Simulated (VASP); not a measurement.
# Which magnetic order does CeB2C2 take?, part 2 of 3

Wanted: the lowest of several collinear orders of CeB2C2. The start is a cell from a database of measured crystal structures.

VASP 6.6.1, plane waves and PAW; the level of theory is named at each step.

So far: Starting point; Magnetic order, 10 atoms.

### Step 3. Magnetic order, 10 atoms (run 2)

This step: PBEsol, DFT+U (Ce f 6 eV), spin-polarised, from moments of both signs; plane waves and PAW (Ce, B, C) (VASP 6.6.1).

Contents of INCAR:

```
SYSTEM = CeB2C2
PREC = Normal
ENCUT = 480
EDIFF = 1E-06
NELM = 150
ISMEAR = -1
SIGMA = 0.1
LREAL = .FALSE.
ALGO = Normal
GGA = PS
NBANDS = 38
ISPIN = 2
MAGMOM = 1 -1 0 0 0 0 0 0 0 0
LDAU = .TRUE.
LDAUTYPE = 2
LDAUL = 3 -1 -1
LDAUU = 6 0 0
LDAUJ = 0 0 0
LDAUPRINT = 1
LASPH = .TRUE.
LMAXMIX = 6
AMIX = 0.2
BMIX = 1E-04
AMIX_MAG = 0.8
BMIX_MAG = 1E-04
LORBIT = 11
LWAVE = .FALSE.
LCHARG = .TRUE.
KPAR = 4
```

Contents of POSCAR:

```
CeB2C2
1.0
    5.3958000000      0.0000000000      0.0000000000
    0.0000000000      5.3958000000      0.0000000000
    0.0000000000      0.0000000000      3.8442000000
Ce B C
2 4 4
Direct
    0.0000000000      0.0000000000      0.0000000000
    0.5000000000      0.5000000000      0.0000000000
    0.3610000000      0.8610000000      0.5000000000
    0.1390000000      0.3610000000      0.5000000000
    0.6390000000      0.1390000000      0.5000000000
    0.8610000000      0.6390000000      0.5000000000
    0.1600000000      0.6600000000      0.5000000000
    0.3400000000      0.1600000000      0.5000000000
    0.8400000000      0.3400000000      0.5000000000
    0.6600000000      0.8400000000      0.5000000000
```

Contents of KPOINTS:

```
Automatic mesh
0
Gamma
6 6 10
0 0 0
```

PAW data sets: Ce, B and C (PBE family, release 64).

On the command line:

```bash
$ mpirun -np 4 vasp_std
```

Output:

```text
[banner, memory and clock lines left out]
running    4 mpi-ranks, on    1 nodes
 distrk:  each k-point on    1 cores,    4 groups
 distr:  one band on    1 cores,    1 groups

 POSCAR found type information on POSCAR CeB C
 POSCAR found :  3 types and      10 ions
 [... a notice as in an earlier step ...]

 LDA part: xc-table for (Slater+PW92), standard interpolation
 POSCAR, INCAR and KPOINTS ok, starting setup
 FFT: planning ... GRIDC
 FFT: planning ... GRID_SOFT
 FFT: planning ... GRID
 WAVECAR not read
 entering main loop
       N       E                     dE             d eps       ncg     rms          rms(c)
DAV:   1     0.517150523185E+03    0.51715E+03   -0.20127E+04  9120   0.148E+03
DAV:   2     0.197878365606E+02   -0.49736E+03   -0.45005E+03 10720   0.328E+02
DAV:   3    -0.855143198114E+02   -0.10530E+03   -0.10224E+03 13106   0.153E+02
DAV:   4    -0.917688388944E+02   -0.62545E+01   -0.61861E+01 16024   0.423E+01
DAV:   5    -0.920576871522E+02   -0.28885E+00   -0.28781E+00 16256   0.859E+00    0.204E+01
DAV:   6    -0.803231162903E+02    0.11735E+02   -0.23824E+01 13256   0.228E+01    0.121E+01
DAV:   7    -0.818986747496E+02   -0.15756E+01   -0.45818E+01 13914   0.244E+01    0.152E+01
DAV:   8    -0.810093633630E+02    0.88931E+00   -0.37594E+00 16086   0.949E+00    0.125E+01
DAV:   9    -0.805590004774E+02    0.45036E+00   -0.18416E+00 15098   0.470E+00    0.121E+01
DAV:  10    -0.805754289240E+02   -0.16428E-01   -0.83071E-02 14690   0.137E+00    0.122E+01
[... 120 further cycles ...]
DAV: 131    -0.794137533686E+02   -0.11073E-02   -0.17256E-02 15624   0.323E-01    0.739E-02
DAV: 132    -0.794132818083E+02    0.47156E-03   -0.29934E-03 15266   0.169E-01    0.549E-02
DAV: 133    -0.794130542797E+02    0.22753E-03   -0.83046E-04 15688   0.746E-02    0.419E-02
DAV: 134    -0.794128886157E+02    0.16566E-03   -0.55545E-04 15372   0.549E-02    0.476E-02
DAV: 135    -0.794127819108E+02    0.10670E-03   -0.23707E-04 14784   0.384E-02    0.462E-02
DAV: 136    -0.794129327166E+02   -0.15081E-03   -0.39774E-04 15308   0.566E-02    0.480E-02
DAV: 137    -0.794131672844E+02   -0.23457E-03   -0.92796E-04 15656   0.760E-02    0.539E-02
DAV: 138    -0.794129979075E+02    0.16938E-03   -0.45624E-04 15462   0.613E-02    0.502E-02
DAV: 139    -0.794130012314E+02   -0.33240E-05   -0.24252E-06  8794   0.848E-03    0.499E-02
DAV: 140    -0.794130021631E+02   -0.93167E-06   -0.26093E-07  8668   0.294E-03
   1 F= -.79413002E+02 E0= -.79296700E+02  d E =-.232604E+00  mag=     0.0000
```

The job ended after 6.8 min (4 MPI ranks of Intel Xeon 6975P-C (Granite Rapids), shared host; peak memory 1.7 GiB; 27 min of CPU time).

OUTCAR, selected parts (step 3):

```text
 Found     60 irreducible k-points:

   NELECT =      52.0000    total number of electrons

atom =   1  type =  1  l = 3

 onsite density matrix

spin component  1

  0.0875  0.0000 -0.0399 -0.0000  0.0321 -0.0000  0.0000
  0.0000  0.0457  0.0000 -0.0000  0.0000  0.0000  0.0000
 -0.0399  0.0000  0.0493  0.0000 -0.0000 -0.0000  0.0321
 -0.0000 -0.0000  0.0000  0.0256  0.0000 -0.0000 -0.0000
  0.0321  0.0000 -0.0000  0.0000  0.0493 -0.0000  0.0399
 -0.0000  0.0000 -0.0000 -0.0000 -0.0000  0.0679 -0.0000
  0.0000  0.0000  0.0321 -0.0000  0.0399 -0.0000  0.0875

spin component  2

  0.0188  0.0000 -0.0005 -0.0000  0.0028 -0.0000  0.0000
  0.0000  0.0472  0.0000 -0.0000  0.0000 -0.0103  0.0000
 -0.0005  0.0000  0.0147  0.0000  0.0000 -0.0000  0.0028
 -0.0000 -0.0000  0.0000  0.0964 -0.0000 -0.0000 -0.0000
  0.0028  0.0000  0.0000 -0.0000  0.0147 -0.0000  0.0005
 -0.0000 -0.0103 -0.0000 -0.0000 -0.0000  0.0984 -0.0000
  0.0000  0.0000  0.0028 -0.0000  0.0005 -0.0000  0.0188

 occupancies and eigenvectors

  o =  0.0132  v =  0.0000  0.0000  0.0000  0.0000  0.0000  0.0000  0.0000 -0.0605 -0.0000 -0.8898  0.0000 -0.0509  0.0000  0.4494      0.0000  0.0000  0.0000  0.0000  0.0000  0.0000  0.0000  0.0000  0.0000  0.0000  0.0000  0.0000  0.0000  0.0000
  o =  0.0132  v =  0.0000  0.0000  0.0000  0.0000  0.0000  0.0000  0.0000 -0.4494  0.0000 -0.0509 -0.0000  0.8898 -0.0000 -0.0605      0.0000  0.0000  0.0000  0.0000  0.0000  0.0000  0.0000  0.0000  0.0000  0.0000  0.0000  0.0000  0.0000  0.0000
  o =  0.0138  v =  0.4497  0.0000  0.8213 -0.0000 -0.0114  0.0000 -0.3509  0.0000  0.0000  0.0000  0.0000  0.0000  0.0000  0.0000      0.0000  0.0000  0.0000  0.0000  0.0000  0.0000  0.0000  0.0000  0.0000  0.0000  0.0000  0.0000  0.0000  0.0000
  o =  0.0138  v = -0.3509  0.0000  0.0114 -0.0000  0.8213 -0.0000 -0.4497  0.0000  0.0000  0.0000  0.0000  0.0000  0.0000  0.0000      0.0000  0.0000  0.0000  0.0000  0.0000  0.0000  0.0000  0.0000  0.0000  0.0000  0.0000  0.0000  0.0000  0.0000
  o =  0.0203  v =  0.0000  0.0000  0.0000  0.0000  0.0000  0.0000  0.0000 -0.7503 -0.0000  0.3128 -0.0000 -0.3283 -0.0000  0.4811      0.0000  0.0000  0.0000  0.0000  0.0000  0.0000  0.0000  0.0000  0.0000  0.0000  0.0000  0.0000  0.0000  0.0000
  o =  0.0203  v =  0.0000  0.0000  0.0000  0.0000  0.0000  0.0000  0.0000  0.4811 -0.0000  0.3283 -0.0000  0.3128  0.0000  0.7503      0.0000  0.0000  0.0000  0.0000  0.0000  0.0000  0.0000  0.0000  0.0000  0.0000  0.0000  0.0000  0.0000  0.0000
  o =  0.0256  v = -0.0000  0.0000  0.0000  1.0000  0.0000  0.0000 -0.0000  0.0000  0.0000  0.0000  0.0000  0.0000  0.0000  0.0000      0.0000  0.0000  0.0000  0.0000  0.0000  0.0000  0.0000  0.0000  0.0000  0.0000  0.0000  0.0000  0.0000  0.0000
  o =  0.0452  v =  0.0000  0.0000  0.0000  0.0000  0.0000  0.0000  0.0000 -0.0000  0.9817 -0.0000  0.0000 -0.0000  0.1904  0.0000      0.0000  0.0000  0.0000  0.0000  0.0000  0.0000  0.0000  0.0000  0.0000  0.0000  0.0000  0.0000  0.0000  0.0000
  o =  0.0457  v =  0.0000 -1.0000  0.0000  0.0000  0.0000  0.0002 -0.0000  0.0000  0.0000  0.0000  0.0000  0.0000  0.0000  0.0000      0.0000  0.0000  0.0000  0.0000  0.0000  0.0000  0.0000  0.0000  0.0000  0.0000  0.0000  0.0000  0.0000  0.0000
  o =  0.0679  v = -0.0000 -0.0002  0.0000  0.0000 -0.0000 -1.0000 -0.0000  0.0000  0.0000  0.0000  0.0000  0.0000  0.0000  0.0000      0.0000  0.0000  0.0000  0.0000  0.0000  0.0000  0.0000  0.0000  0.0000  0.0000  0.0000  0.0000  0.0000  0.0000
  o =  0.0964  v =  0.0000  0.0000  0.0000  0.0000  0.0000  0.0000  0.0000  0.0000  0.0000 -0.0000 -1.0000 -0.0000 -0.0000 -0.0000      0.0000  0.0000  0.0000  0.0000  0.0000  0.0000  0.0000  0.0000  0.0000  0.0000  0.0000  0.0000  0.0000  0.0000
  o =  0.1004  v =  0.0000  0.0000  0.0000  0.0000  0.0000  0.0000  0.0000 -0.0000 -0.1904  0.0000 -0.0000  0.0000  0.9817 -0.0000      0.0000  0.0000  0.0000  0.0000  0.0000  0.0000  0.0000  0.0000  0.0000  0.0000  0.0000  0.0000  0.0000  0.0000
  o =  0.1231  v = -0.6067  0.0000  0.5693 -0.0000  0.0360 -0.0000  0.5536  0.0000  0.0000  0.0000  0.0000  0.0000  0.0000  0.0000      0.0000  0.0000  0.0000  0.0000  0.0000  0.0000  0.0000  0.0000  0.0000  0.0000  0.0000  0.0000  0.0000  0.0000
  o =  0.1231  v =  0.5536  0.0000 -0.0360 -0.0000  0.5693 -0.0000  0.6067  0.0000  0.0000  0.0000  0.0000  0.0000  0.0000  0.0000      0.0000  0.0000  0.0000  0.0000  0.0000  0.0000  0.0000  0.0000  0.0000  0.0000  0.0000  0.0000  0.0000  0.0000

atom =   2  type =  1  l = 3

 onsite density matrix

spin component  1

  0.0188  0.0000 -0.0005 -0.0000 -0.0028  0.0000 -0.0000
  0.0000  0.0472  0.0000 -0.0000 -0.0000  0.0103 -0.0000
 -0.0005  0.0000  0.0147 -0.0000 -0.0000  0.0000 -0.0028
 -0.0000 -0.0000 -0.0000  0.0964  0.0000  0.0000 -0.0000
 -0.0028 -0.0000 -0.0000  0.0000  0.0147 -0.0000  0.0005
  0.0000  0.0103  0.0000  0.0000 -0.0000  0.0984 -0.0000
 -0.0000 -0.0000 -0.0028 -0.0000  0.0005 -0.0000  0.0188

spin component  2

  0.0875  0.0000 -0.0399 -0.0000 -0.0321  0.0000 -0.0000
  0.0000  0.0457  0.0000 -0.0000 -0.0000 -0.0000 -0.0000
 -0.0399  0.0000  0.0493 -0.0000 -0.0000  0.0000 -0.0321
 -0.0000 -0.0000 -0.0000  0.0256  0.0000  0.0000 -0.0000
 -0.0321 -0.0000 -0.0000  0.0000  0.0493 -0.0000  0.0399
  0.0000 -0.0000  0.0000  0.0000 -0.0000  0.0679 -0.0000
[...]
o =  0.0457  v =  0.0000  0.0000  0.0000  0.0000  0.0000  0.0000  0.0000  0.0000 -1.0000 -0.0000  0.0000  0.0000 -0.0002 -0.0000      0.0000  0.0000  0.0000  0.0000  0.0000  0.0000  0.0000  0.0000  0.0000  0.0000  0.0000  0.0000  0.0000  0.0000
  o =  0.0679  v =  0.0000  0.0000  0.0000  0.0000  0.0000  0.0000  0.0000  0.0000 -0.0002 -0.0000  0.0000  0.0000  1.0000  0.0000      0.0000  0.0000  0.0000  0.0000  0.0000  0.0000  0.0000  0.0000  0.0000  0.0000  0.0000  0.0000  0.0000  0.0000
  o =  0.0964  v = -0.0000 -0.0000 -0.0000  1.0000 -0.0000 -0.0000 -0.0000  0.0000  0.0000  0.0000  0.0000  0.0000  0.0000  0.0000      0.0000  0.0000  0.0000  0.0000  0.0000  0.0000  0.0000  0.0000  0.0000  0.0000  0.0000  0.0000  0.0000  0.0000
  o =  0.1004  v =  0.0000  0.1904 -0.0000  0.0000  0.0000  0.9817  0.0000  0.0000  0.0000  0.0000  0.0000  0.0000  0.0000  0.0000      0.0000  0.0000  0.0000  0.0000  0.0000  0.0000  0.0000  0.0000  0.0000  0.0000  0.0000  0.0000  0.0000  0.0000
  o =  0.1231  v =  0.0000  0.0000  0.0000  0.0000  0.0000  0.0000  0.0000  0.0000 -0.0000 -0.3571  0.0000  0.4448 -0.0000  0.8214      0.0000  0.0000  0.0000  0.0000  0.0000  0.0000  0.0000  0.0000  0.0000  0.0000  0.0000  0.0000  0.0000  0.0000
  o =  0.1231  v =  0.0000  0.0000  0.0000  0.0000  0.0000  0.0000  0.0000  0.8214  0.0000 -0.4448 -0.0000 -0.3571  0.0000  0.0000      0.0000  0.0000  0.0000  0.0000  0.0000  0.0000  0.0000  0.0000  0.0000  0.0000  0.0000  0.0000  0.0000  0.0000

 E-fermi :   8.1483

 spin component 1
 k-point     1 :       0.0000    0.0000    0.0000
  band No.  band energies     occupation
    ...
     22       5.6922      1.00000
     23       6.1508      1.00000
     24       6.1508      1.00000
     25       6.6762      1.00000
     26       7.8921      0.92841
     27       8.2657      0.23619
     28       8.4884      0.03228
     29       8.4884      0.03228
     30       8.7567      0.00227
     31       8.7849      0.00172
    ...

 k-point     2 :       0.1667    0.0000    0.0000
  band No.  band energies     occupation
    ...
     22       5.8280      1.00000
     23       5.8798      1.00000
     24       6.1423      1.00000
     25       6.8181      1.00000
     26       7.5870      0.99637
     27       8.3784      0.09106
     28       8.4773      0.03594
     29       8.6167      0.00916
     30       8.6661      0.00561
     31       8.7736      0.00192
    ...

 k-point     3 :       0.3333    0.0000    0.0000
  band No.  band energies     occupation
    ...
     22       5.1814      1.00000
     23       5.2074      1.00000
     24       6.1155      1.00000
     25       7.2674      0.99985
     26       7.7701      0.97773
     27       8.3404      0.12784
     28       8.4350      0.05383
     29       8.5406      0.01940
     30       8.7679      0.00203
     31       8.7880      0.00166
    ...

 k-point     4 :       0.5000    0.0000    0.0000
  band No.  band energies     occupation
    ...
     22       4.7603      1.00000
     23       5.4774      1.00000
     24       5.4780      1.00000
     25       7.8402      0.95613
     26       8.0110      0.79790
     27       8.2281      0.31057
     28       8.3777      0.09165
     29       8.4117      0.06703
     30       8.7420      0.00263
     31       8.7652      0.00209
    ...

  Total       -3.9512972     -3.9512972     -7.9204354      0.0000000      0.0000000      0.0000000
  in kB      -56.5630230    -56.5630230   -113.3814416      0.0000000      0.0000000      0.0000000
  external PRESSURE =     -75.5024958 kB  Pullay stress =       0.0000000 kB

 POSITION                                       TOTAL-FORCE (eV/Angst)
 -----------------------------------------------------------------------------------
      0.00000      0.00000      0.00000        -0.000000     -0.000000     -0.000000
      2.69790      2.69790      0.00000        -0.000000     -0.000000     -0.000000
      1.94788      4.64578      1.92210         0.154481      0.154481     -0.000000
      0.75002      1.94788      1.92210        -0.154481      0.154481     -0.000000
      3.44792      0.75002      1.92210        -0.154481     -0.154481     -0.000000
      4.64578      3.44792      1.92210         0.154481     -0.154481      0.000000
      0.86333      3.56123      1.92210         0.074252      0.074252      0.000000
      1.83457      0.86333      1.92210        -0.074252      0.074252     -0.000000
      4.53247      1.83457      1.92210        -0.074252     -0.074252     -0.000000
      3.56123      4.53247      1.92210         0.074252     -0.074252      0.000000
 -----------------------------------------------------------------------------------
    total drift:                               -0.000000      0.000000     -0.000000

  FREE ENERGIE OF THE ION-ELECTRON SYSTEM (eV)
  ---------------------------------------------------
  free  energy   TOTEN  =       -79.4130021631 eV

  energy  without entropy=      -79.1803986112  energy(sigma->0) =      -79.29670039

 total charge
# of ion       s       p       d       f       tot
--------------------------------------------------
    1        1.985   5.728   1.047   0.719   9.479
    2        1.985   5.728   1.047   0.719   9.479
    3        0.695   1.334   0.000   0.000   2.029
    4        0.695   1.334   0.000   0.000   2.029
    5        0.695   1.334   0.000   0.000   2.029
    6        0.695   1.334   0.000   0.000   2.029
    7        0.843   1.656   0.000   0.000   2.499
    8        0.843   1.656   0.000   0.000   2.499
    9        0.843   1.656   0.000   0.000   2.499
   10        0.843   1.656   0.000   0.000   2.499
--------------------------------------------------
tot         10.123  23.417   2.095   1.439  37.073

 magnetization (x)
# of ion       s       p       d       f       tot
--------------------------------------------------
    1       -0.000  -0.000  -0.007   0.108   0.100
    2        0.000   0.000   0.007  -0.108  -0.100
    3        0.000   0.000   0.000   0.000   0.000
    4        0.000   0.000   0.000   0.000   0.000
    5        0.000   0.000   0.000   0.000   0.000
    6        0.000   0.000   0.000   0.000   0.000
    7        0.000   0.000   0.000   0.000   0.000
    8        0.000   0.000   0.000   0.000   0.000
    9        0.000   0.000   0.000   0.000   0.000
   10        0.000   0.000   0.000   0.000   0.000
--------------------------------------------------
tot          0.000   0.000   0.000   0.000   0.000

[... 9 parts as in an earlier step ...]

[... 5 further parts left out ...]
```

The magnetic state follows from one typed start and may not be the lowest. DFT+U on an f shell has many metastable occupations, and no search among them was made. The PAW data sets were made with PBE, which is usual practice but a small mismatch for other functionals.

Numbers from this step:

* electronic cycles: 140
* electrons: 52
* free energy (TOTEN): -79.4130 eV
* energy at zero smearing: -79.2967 eV
* Fermi energy: 8.148 eV
* metallic: yes

Spin moment in the PAW sphere by atom:

| atom | spin moment in the PAW sphere (μB) |
| --- | --- |
| Ce1 | 0.100 |
| Ce2 | -0.100 |
| B3 | 0.000 |
| B4 | 0.000 |
| B5 | 0.000 |
| B6 | 0.000 |
| C7 | 0.000 |
| C8 | 0.000 |
| C9 | 0.000 |
| C10 | 0.000 |

Force by atom:

| atom | x (eV/Å) | y (eV/Å) | z (eV/Å) | size |
| --- | --- | --- | --- | --- |
| Ce1 | 0.000 | 0.000 | 0.000 | 0.000 |
| Ce2 | 0.000 | 0.000 | 0.000 | 0.000 |
| B3 | 0.154 | 0.154 | 0.000 | 0.218 |
| B4 | -0.154 | 0.154 | 0.000 | 0.218 |
| B5 | -0.154 | -0.154 | 0.000 | 0.218 |
| B6 | 0.154 | -0.154 | 0.000 | 0.218 |
| C7 | 0.074 | 0.074 | 0.000 | 0.105 |
| C8 | -0.074 | 0.074 | 0.000 | 0.105 |
| C9 | -0.074 | -0.074 | 0.000 | 0.105 |
| C10 | 0.074 | -0.074 | 0.000 | 0.105 |

Spin density in the ab plane at fractional z = 0.500, with atoms of B and C within 0.2 Å of it.

Ten even steps from '0' (-4.08 × 1e-3 e/Å³) to '9' (3.94 × 1e-3 e/Å³), each cell a mean:
```
013455555445431
234455555545432
444455455555444
555555555555555
545555555555555
445555677655454
555556899755455
555456899755555
455456788655554
455555666555544
555555555555555
444555554455444
334455555555443
123454555555431
013454455455420
```
Columns run along a (5.4 Å), rows up along b (5.4 Å). Atoms in or near the plane, at fractional coordinates: B at (0.36, 0.86), B at (0.14, 0.36), B at (0.64, 0.14), B at (0.86, 0.64), C at (0.16, 0.66), C at (0.34, 0.16), C at (0.84, 0.34), C at (0.66, 0.84).

Valence density in the ab plane at fractional z = 0.500, with atoms of B and C within 0.2 Å of it. It is the smooth field of the valence electrons, not physical close to the nuclei.

Ten even steps from '_' (0.1 e/Å³) to '@' (1.8 e/Å³), each cell a mean:
```
______..--==----==##%%==..____
____..::--::--++##@@@@##::____
..::--==++----++##@@@@%%==....
--++##%%**==::--==**%%%%++--::
**@@%%@@**::......::==++==--==
++%%@@%%==..________..----::==
--++##**::__________..::====--
::==++==::__________..--****--
==------::__________::++@@%%**
++--::==--::..____..--##%%@@%%
==--==**##++--::..::==%%@@%%**
....--**@@@@%%++==--++****==::
____::++@@%%@@**==::--==::..__
____..--##@@##==------::..____
______::++**==::--==++--..____
```
Columns run along a (5.4 Å), rows up along b (5.4 Å). Atoms in or near the plane, at fractional coordinates: B at (0.36, 0.86), B at (0.14, 0.36), B at (0.64, 0.14), B at (0.86, 0.64), C at (0.16, 0.66), C at (0.34, 0.16), C at (0.84, 0.34), C at (0.66, 0.84).

The largest moment at the end is 0.10 μB, and the moments of the cell sum to 0.00 μB.

(Continued in part 3 of 3.)

[Lines on the potential files, build, host, timing and source positions are cut from VASP's logs without a mark.]

[Logs are printed without paths, hosts, clocks, repeated set-up lines and the standing remarks that a program may print on its own settings, such as how far it seeks lower states.]

[Hosts, paths, dates, database ids (printed as entryN), source tags and the programs' standing remarks are cut or masked in the printed files.]

[Runs that stopped without an error message from VASP are left out.]

[In band tables of VASP the shares of atoms and orbitals are scaled to a sum of 1 inside the atoms' spheres.]
